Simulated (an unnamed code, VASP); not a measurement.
**Cross-check of In2SeS between VASP and the unnamed code**

Wanted: the spread between two codes on one cell, functional and k mesh. Of the first pair: The structure shown is the start of the unnamed-code relaxation below; VASP solves that cell, so the two are compared at the walk's first step.

Main program and level: unnamed code; plane waves, with VASP 6.6.1 beside it; PBE.

### 1. Starting point

The cell holds 4 atoms: 2 In, 1 Se and 1 S. Cell: a = 3.943 Å, b = 3.943 Å, c = 34.141 Å, α = 90.0°, β = 90.0°, γ = 120.0°. As first built, before any earlier steps moved the atoms or strained the cell (in the runner's words): the Se of the upper face replaced by S in a single layer of InSe. Vacuum lies along c. The height across the vacuum is the one that the program set for its solve, not the one typed.

### 2. The unnamed code: relaxation, PBE

The unnamed code runs on its default PAW (the set named soft_2) files.

The two programs are compared at the cell with which this relaxation starts, whose forces are those of its first step.

Input file input.yaml:

```yaml
crystal:
  lattice:
    - [3.94305652, 0.0, 0.0]
    - [-1.97152826, 3.41478711, 0.0]
    - [0.0, 0.0, 21.30730456]
  atoms:
    - { symbol: In, position: [0.0, 0.0, 0.56387787] }
    - { symbol: In, position: [0.0, 0.0, 0.43612213] }
    - { symbol: Se, position: [0.33333333, 0.66666667, 0.37866672] }
    - { symbol: S, position: [0.33333333, 0.66666667, 0.62133328] }
  periodic: [true, true, false]
kpoints:
  mp_grid: { grid: [8, 8, 1] }
scf:
  occupations: { method: fermi_dirac, width: 0.05 }
hamiltonian:
  xc: pbe
  pseudopotentials: { kind: paw }
output:
  forces: true
  stress: true
relax:
  f_tol: 0.02
  max_steps: 50
  cell: {}
```

Launch:

```console
dft run input.yaml --threads 4 --pin off --max-ram 8192MiB --backend cpu --events-out ev --progress --plain --runs-dir out
```

Numbers of over 12 decimals in the logs are rounded to 6 here.

The log of the run:

```text
Warning: crystal.periodic: the lattice vector that does not repeat stood 0.000° off the slab's normal, 21.307 Å along it as the deck builds it. The run solves the slab on a vector along the normal, 34.141 Å long, with every atom where it was (on the deck's vector they left 16.14 Å outside them, and the widest stretch free of ions among them is 2.72 Å). A fractional position that the run reports is one of the run's ce [...]
crystal.periodic: the lattice vector that does not repeat stood 0.000° off the slab's normal, 21.307 Å along it as the deck builds it. The run solves the slab on a vector along the normal, 34.141 Å long, with every atom where it was (on the deck's vector they left 16.14 Å outside them, and the widest stretch free of ions among them is 2.72 Å). A fractional position that the run reports is one of the run's cell, which [...]
Engine: dft, x86_64-unknown-linux-gnu
Pseudopotentials: kind: paw
Pseudopotential: In, paw, valence charge 13, recommended cutoff 420 eV (normal), In.paw
Pseudopotential: Se, paw, valence charge 16, recommended cutoff 420 eV (normal), Se.paw
Pseudopotential: S, paw, valence charge 6, recommended cutoff 420 eV (normal), S.paw
Functional definition: PBE
  parameter kappa = 0.804
  parameter beta = 0.066725
  exchange = pbe_x(kappa = kappa, mu = beta*pi^2/3)
  correlation = pbe_c(beta = beta)
Crystal: 4 atoms, lattice volume = 459.700 Å³
Basis set: ecut = 420 eV, 9091 PW (Γ), exchange–correlation on 54×54×480 points (8 copies of the dense FFT grid, shifted against one another)
Bands: 29, of which v1, the nominal top of the filled ones, is band 24 counted from 1 (23 counted from 0)
Symmetry: 6 space group operations
Space group: P3m1 (ITA 156), of the structure as read, at distance tolerance 7.7e-5 Å
k-points: 10 of 64 (time reversal used)
Non-local potential: In, projectors of the file, l = 0: 2, l = 1: 2, l = 2: 2, l = 3: 2
Non-local potential: Se, projectors of the file, l = 0: 2, l = 1: 2, l = 2: 3, l = 3: 1
Non-local potential: S, projectors of the file, l = 0: 2, l = 1: 2, l = 2: 2
PAW form: soft (Blöchl's): semilocal exchange-correlation on the pseudo side does not see the compensation charge
PAW one-centre angular grid: In, 590 points (default); XC on 64 Gauss nodes
PAW one-centre angular grid: Se, 590 points (default); XC on 64 Gauss nodes
PAW one-centre angular grid: S, 110 points (default); XC on 64 Gauss nodes
Initial density: superposition of atomic densities (neutral atoms: chi_scale 0, normalization atom), corrected by the library's trained network
Initial wavefunctions: pseudopotential atomic-orbital guess
Functional: x = pbe(κ = 0.804, μ = 0.219515), c = pbe(β = 0.066725)
[...]
SCF iter   4: F=—  HF=-17568.915645 eV  |F-HF|=—  |Δ(HF+E_count)|=   1.42e-3  Δρ=2.43e-4  dr2=4.49e-4  ethr=2.17e-5  ⟨swp⟩=2.3  Hψ=478  notcnv=0  defer=8
SCF iter   5: F=—  HF=-17568.915659 eV  |F-HF|=—  |Δ(HF+E_count)|=   1.47e-5  Δρ=8.96e-5  dr2=3.11e-5  ethr=9.35e-7  ⟨swp⟩=3.6  Hψ=617  notcnv=0  defer=8
SCF iter   6: F=—  HF=-17568.915717 eV  |F-HF|=—  |Δ(HF+E_count)|=   5.81e-5  Δρ=2.48e-5  dr2=3.69e-6  ethr=6.47e-8  ⟨swp⟩=2.4  Hψ=589  notcnv=0  defer=8
SCF iter   7: F=-17568.915718 eV  HF=-17568.915718 eV  |F-HF|=2.05e-7  |Δ(HF+E_count)|=   1.89e-7  Δρ=7.60e-6  dr2=2.49e-7  ethr=8.33e-10  ⟨swp⟩=4.9  Hψ=1602  notcnv=0
SCF 3 converged in 7 iterations: F = -17568.915718 eV  dr2 = 2.49e-7
relax step   3: F+E_penalty+E_count = -17568.91571777 eV  Δ(F+E_penalty+E_count) = -4.747e-2 eV  max|allowed force component| = 1.482e-1 eV/Å  Δτ_max = 0.0861 Å  P = +0.359 N/m  Ω = 470.362 Å³  energy of the carried Pulay correction = -4.984e-4 eV  fix = [c, alpha, beta]  reactions: c +0.000 N/m  (7 SCF iters, dr2 threshold 4.00e-7 eV, accepted)
[...]
relax step   4: F+E_penalty+E_count = -17568.91729284 eV  Δ(F+E_penalty+E_count) = -1.575e-3 eV  max|allowed force component| = 1.270e-2 eV/Å  Δτ_max = 0.0121 Å  P = +0.147 N/m  Ω = 472.179 Å³  energy of the carried Pulay correction = -5.822e-4 eV  fix = [c, alpha, beta]  reactions: c +0.000 N/m  (6 SCF iters, dr2 threshold 4.00e-7 eV, accepted)
[...]
relax step   5: F+E_penalty+E_count = -17568.91742639 eV  Δ(F+E_penalty+E_count) = -1.336e-4 eV  max|allowed force component| = 5.150e-3 eV/Å  Δτ_max = 0.0015 Å  P = +0.008 N/m  Ω = 473.761 Å³  energy of the carried Pulay correction = -6.549e-4 eV  fix = [c, alpha, beta]  reactions: c +0.000 N/m  (6 SCF iters, dr2 threshold 2.34e-8 eV, accepted)
[...]
relax step   6: F+E_penalty+E_count = -17568.91804387 eV  Δ(F+E_penalty+E_count) = -6.175e-4 eV  max|allowed force component| = 5.011e-3 eV/Å  Δτ_max = 0.0000 Å  P = +0.006 N/m  Ω = 473.761 Å³  fix = [c, alpha, beta]  reactions: c +0.000 N/m  stress off target by 5.71e-3 N/m on what of the cell is left free  SCF on the basis re-selected at this cell (its energy is not comparable with the rows above)  (9 SCF iters)
basis re-selected at this cell: Δ(F+E_penalty+E_count) = -6.175e-4 eV, ΔP = -0.003 N/m vs the last step (what re-selecting the basis moved, of the pressure what is left beyond the Pulay correction that the steps carried, after the strain that the cell walked since its last selection, with what the two solves' SCF thresholds leave and, on support functions, any second-order correction that the steps lacked; it is no m [...]
SCF converged after 9 iterations
Free energy (F): -17568.918044 eV
Harris-Foulkes:  -17568.918044 eV  (|F-HF|=1.09e-10)
Internal energy: -17568.918044 eV  (E = F + TS)
E sigma→0 (E₀):  -17568.918044 eV
Entropy (-TS):   -0.000000 eV (-0.000 meV/atom)
Fermi energy:    -5.320446 eV
--- Per-component energies (eV) ---
  E_band       = -1115.225785
  E_kinetic    = 708.669405
  E_local      = -98134.575565  (includes V_loc(G=0)·N_el)
  E_nonlocal   = 167.534758
  E_hartree    = 48459.526444
  E_xc         = -630.291704
  E_vxc        = -381.965700  (∫ρ·V_xc dr)
  E_paw        = -10822.229150  (= ΣΔE_a)
  E_vpaw       = -393.941077  (= ΣTr[D̂ρ^β])
  E_aug_tail   = -0.000546  (compensation charges beyond the density's cutoff)
  E_ewald      = 42682.448314
  E_smearing   = -0.000000  (= −TS)
  E_closure    = 0.000000  (closes the sum)
  Σ components = -17568.918044   (vs F -17568.918044, Δ=0.00e0)
--- Forces (eV/Å), atoms counted from 1 ---
  atom   1  In     0.00000000    -0.00000000    -0.00125269
  atom   2  In     0.00000000    -0.00000000     0.00501091
  atom   3  Se     0.00000000     0.00000000    -0.00349712
  atom   4  S      0.00000000     0.00000000    -0.00026052
  max |Σ_I F_I| component: 5.96e-7 eV/Å
--- 2D stress c σ (N/m, compression-positive) ---
        0.005713      -0.000000       0.000000
       -0.000000       0.005713       0.000000
        0.000000       0.000000       0.000000
  P = ½ c Tr σ = 0.0057 N/m
--- Relaxed structure (5 steps of the walk, 5 accepted, 1 SCFs on fresh bases) ---
  F+E_penalty+E_count = -17568.91804387 eV   max|allowed force component| = 5.011e-3 eV/Å   (the final SCF, on the basis selected at the relaxed cell)
  cell:  # Å, volume = 473.7607 Å³
    - [4.002904, 0, 0]
    - [-2.001452, 3.466617, 0]
    - [0, 0, 34.141141]
  atoms:
    - { symbol: In, position: [-1.850371700815422e-17, -2.7755575615628907e-17, 0.354815] }
    - { symbol: In, position: [-1.850371700815422e-17, -2.7755575615628907e-17, 0.272039] }
    - { symbol: Se, position: [0.333333, 0.666667, 0.233440] }
    - { symbol: S, position: [0.333333, 0.666667, 0.387896] }
```

The job ended after 19 s (4 threads of Intel Xeon Platinum 8488C (Sapphire Rapids), shared host; peak memory 0.82 GiB).

In the SCF lines HF is the Harris–Foulkes energy and dr2 the Hartree energy of the density residual, in eV; the loop may stop once dr2 is under the threshold and the program's other checks hold. Hψ counts applications of the Hamiltonian.

### 3. VASP: single point, PBE, start cell, pair 1

The same cell, functional, mesh and smearing now go to VASP, with its own data sets.

Lines of VASP's logs that name or quote its potential files are left out.

Input file INCAR:

```
SYSTEM = In2SeS
PREC = Accurate
ENCUT = 400
EDIFF = 1E-06
NELM = 120
ISMEAR = -1
SIGMA = 0.05
LREAL = .FALSE.
ALGO = Normal
GGA = PE
NBANDS = 25
LORBIT = 11
LWAVE = .FALSE.
LCHARG = .FALSE.
ISIF = 2
LDIPOL = .TRUE.
IDIPOL = 3
DIPOL = 0.5 0.5 0.312
LVHAR = .TRUE.
LASPH = .TRUE.
GGA_COMPAT = .FALSE.
EFERMI = MIDGAP
NELMDL = -8
KPAR = 2
```

Input file POSCAR:

```
In2SeS
1.0
    3.9430570000      0.0000000000      0.0000000000
   -1.9715280000      3.4147870000      0.0000000000
    0.0000000000      0.0000000000     34.1411410000
In Se S
2 1 1
Direct
    0.0000000000      0.0000000000      0.3519131947
    0.0000000000      0.0000000000      0.2721815009
    0.3333332976      0.6666667643      0.2363238827
    0.3333332976      0.6666667643      0.3877707836
```

Input file KPOINTS:

```
Automatic mesh
0
Gamma
8 8 1
0 0 0
```

Potentials, in the order of the species: In_d, Se and S (PBE family, release 64).

Launch:

```console
mpirun -np 2 vasp_std
```

The log of the run:

```text
[banner, memory and clock lines left out]
running    2 mpi-ranks, on    1 nodes
 distrk:  each k-point on    1 cores,    2 groups
 distr:  one band on    1 cores,    1 groups

 POSCAR found type information on POSCAR InSeS
 POSCAR found :  3 types and       4 ions
 LDA part: xc-table for (Slater+PW92), standard interpolation
 POSCAR, INCAR and KPOINTS ok, starting setup
 FFT: planning ... GRIDC
 FFT: planning ... GRID_SOFT
 FFT: planning ... GRID
 WAVECAR not read
 entering main loop
       N       E                     dE             d eps       ncg     rms          rms(c)
DAV:   1     0.283352874064E+03    0.28335E+03   -0.13604E+04   588   0.962E+02
DAV:   2     0.183840841875E+02   -0.26497E+03   -0.26099E+03   603   0.275E+02
DAV:   3    -0.144024132864E+02   -0.32786E+02   -0.32588E+02   671   0.120E+02
DAV:   4    -0.153496987169E+02   -0.94729E+00   -0.94622E+00   638   0.260E+01
DAV:   5    -0.153856884232E+02   -0.35990E-01   -0.35987E-01   775   0.435E+00
DAV:   6    -0.153866662173E+02   -0.97779E-03   -0.97778E-03   752   0.638E-01
DAV:   7    -0.153866831753E+02   -0.16958E-04   -0.16958E-04   798   0.866E-02
DAV:   8    -0.153866838997E+02   -0.72436E-06   -0.72438E-06   744   0.174E-02    0.791E+00
DAV:   9    -0.147154682023E+02    0.67122E+00   -0.16200E+00   759   0.200E+01    0.528E+00
DAV:  10    -0.147178302708E+02   -0.23621E-02   -0.78838E-01   691   0.725E+00    0.137E+00
DAV:  11    -0.147089183764E+02    0.89119E-02   -0.84149E-02   743   0.396E+00    0.935E-01
DAV:  12    -0.147097451878E+02   -0.82681E-03   -0.13139E-02   712   0.863E-01    0.261E-01
DAV:  13    -0.147097963872E+02   -0.51199E-04   -0.23181E-03   705   0.610E-01    0.113E-01
DAV:  14    -0.147099370334E+02   -0.14065E-03   -0.46764E-04   640   0.150E-01    0.517E-02
[...]
DAV:  19    -0.147101495788E+02   -0.49498E-04   -0.26083E-06   467   0.114E-02    0.401E-03
DAV:  20    -0.147101794316E+02   -0.29853E-04   -0.12139E-06   458   0.416E-03    0.184E-03
DAV:  21    -0.147101939562E+02   -0.14525E-04   -0.56356E-07   412   0.500E-03    0.576E-04
DAV:  22    -0.147102000279E+02   -0.60716E-05   -0.10766E-07   438   0.232E-03    0.428E-04
DAV:  23    -0.147102029119E+02   -0.28841E-05   -0.32527E-08   397   0.160E-03    0.327E-04
DAV:  24    -0.147102052135E+02   -0.23016E-05   -0.28926E-08   410   0.115E-03    0.138E-04
DAV:  25    -0.147102069771E+02   -0.17636E-05   -0.47091E-08   402   0.167E-03    0.969E-05
DAV:  26    -0.147102074731E+02   -0.49596E-06   -0.68050E-09   381   0.695E-04
   1 F= -.14710207E+02 E0= -.14710207E+02  d E =-.492934E-08
```

Hardware: 2 MPI ranks of Intel Xeon at 2.60GHz (Ice Lake), shared host.

[end of part 1 of 2]

[Lines on the potential files, build, host, timing and source positions are cut from VASP's logs without a mark.]

[Logs are printed without paths, hosts, clocks, repeated set-up lines and the standing remarks that a program may print on its own settings, such as how far it seeks lower states.]

[Hosts, paths, dates, database ids (printed as entryN), source tags and the programs' standing remarks are cut or masked in the printed files.]

[VASP runs that did not converge can be left out without a line of their own.]
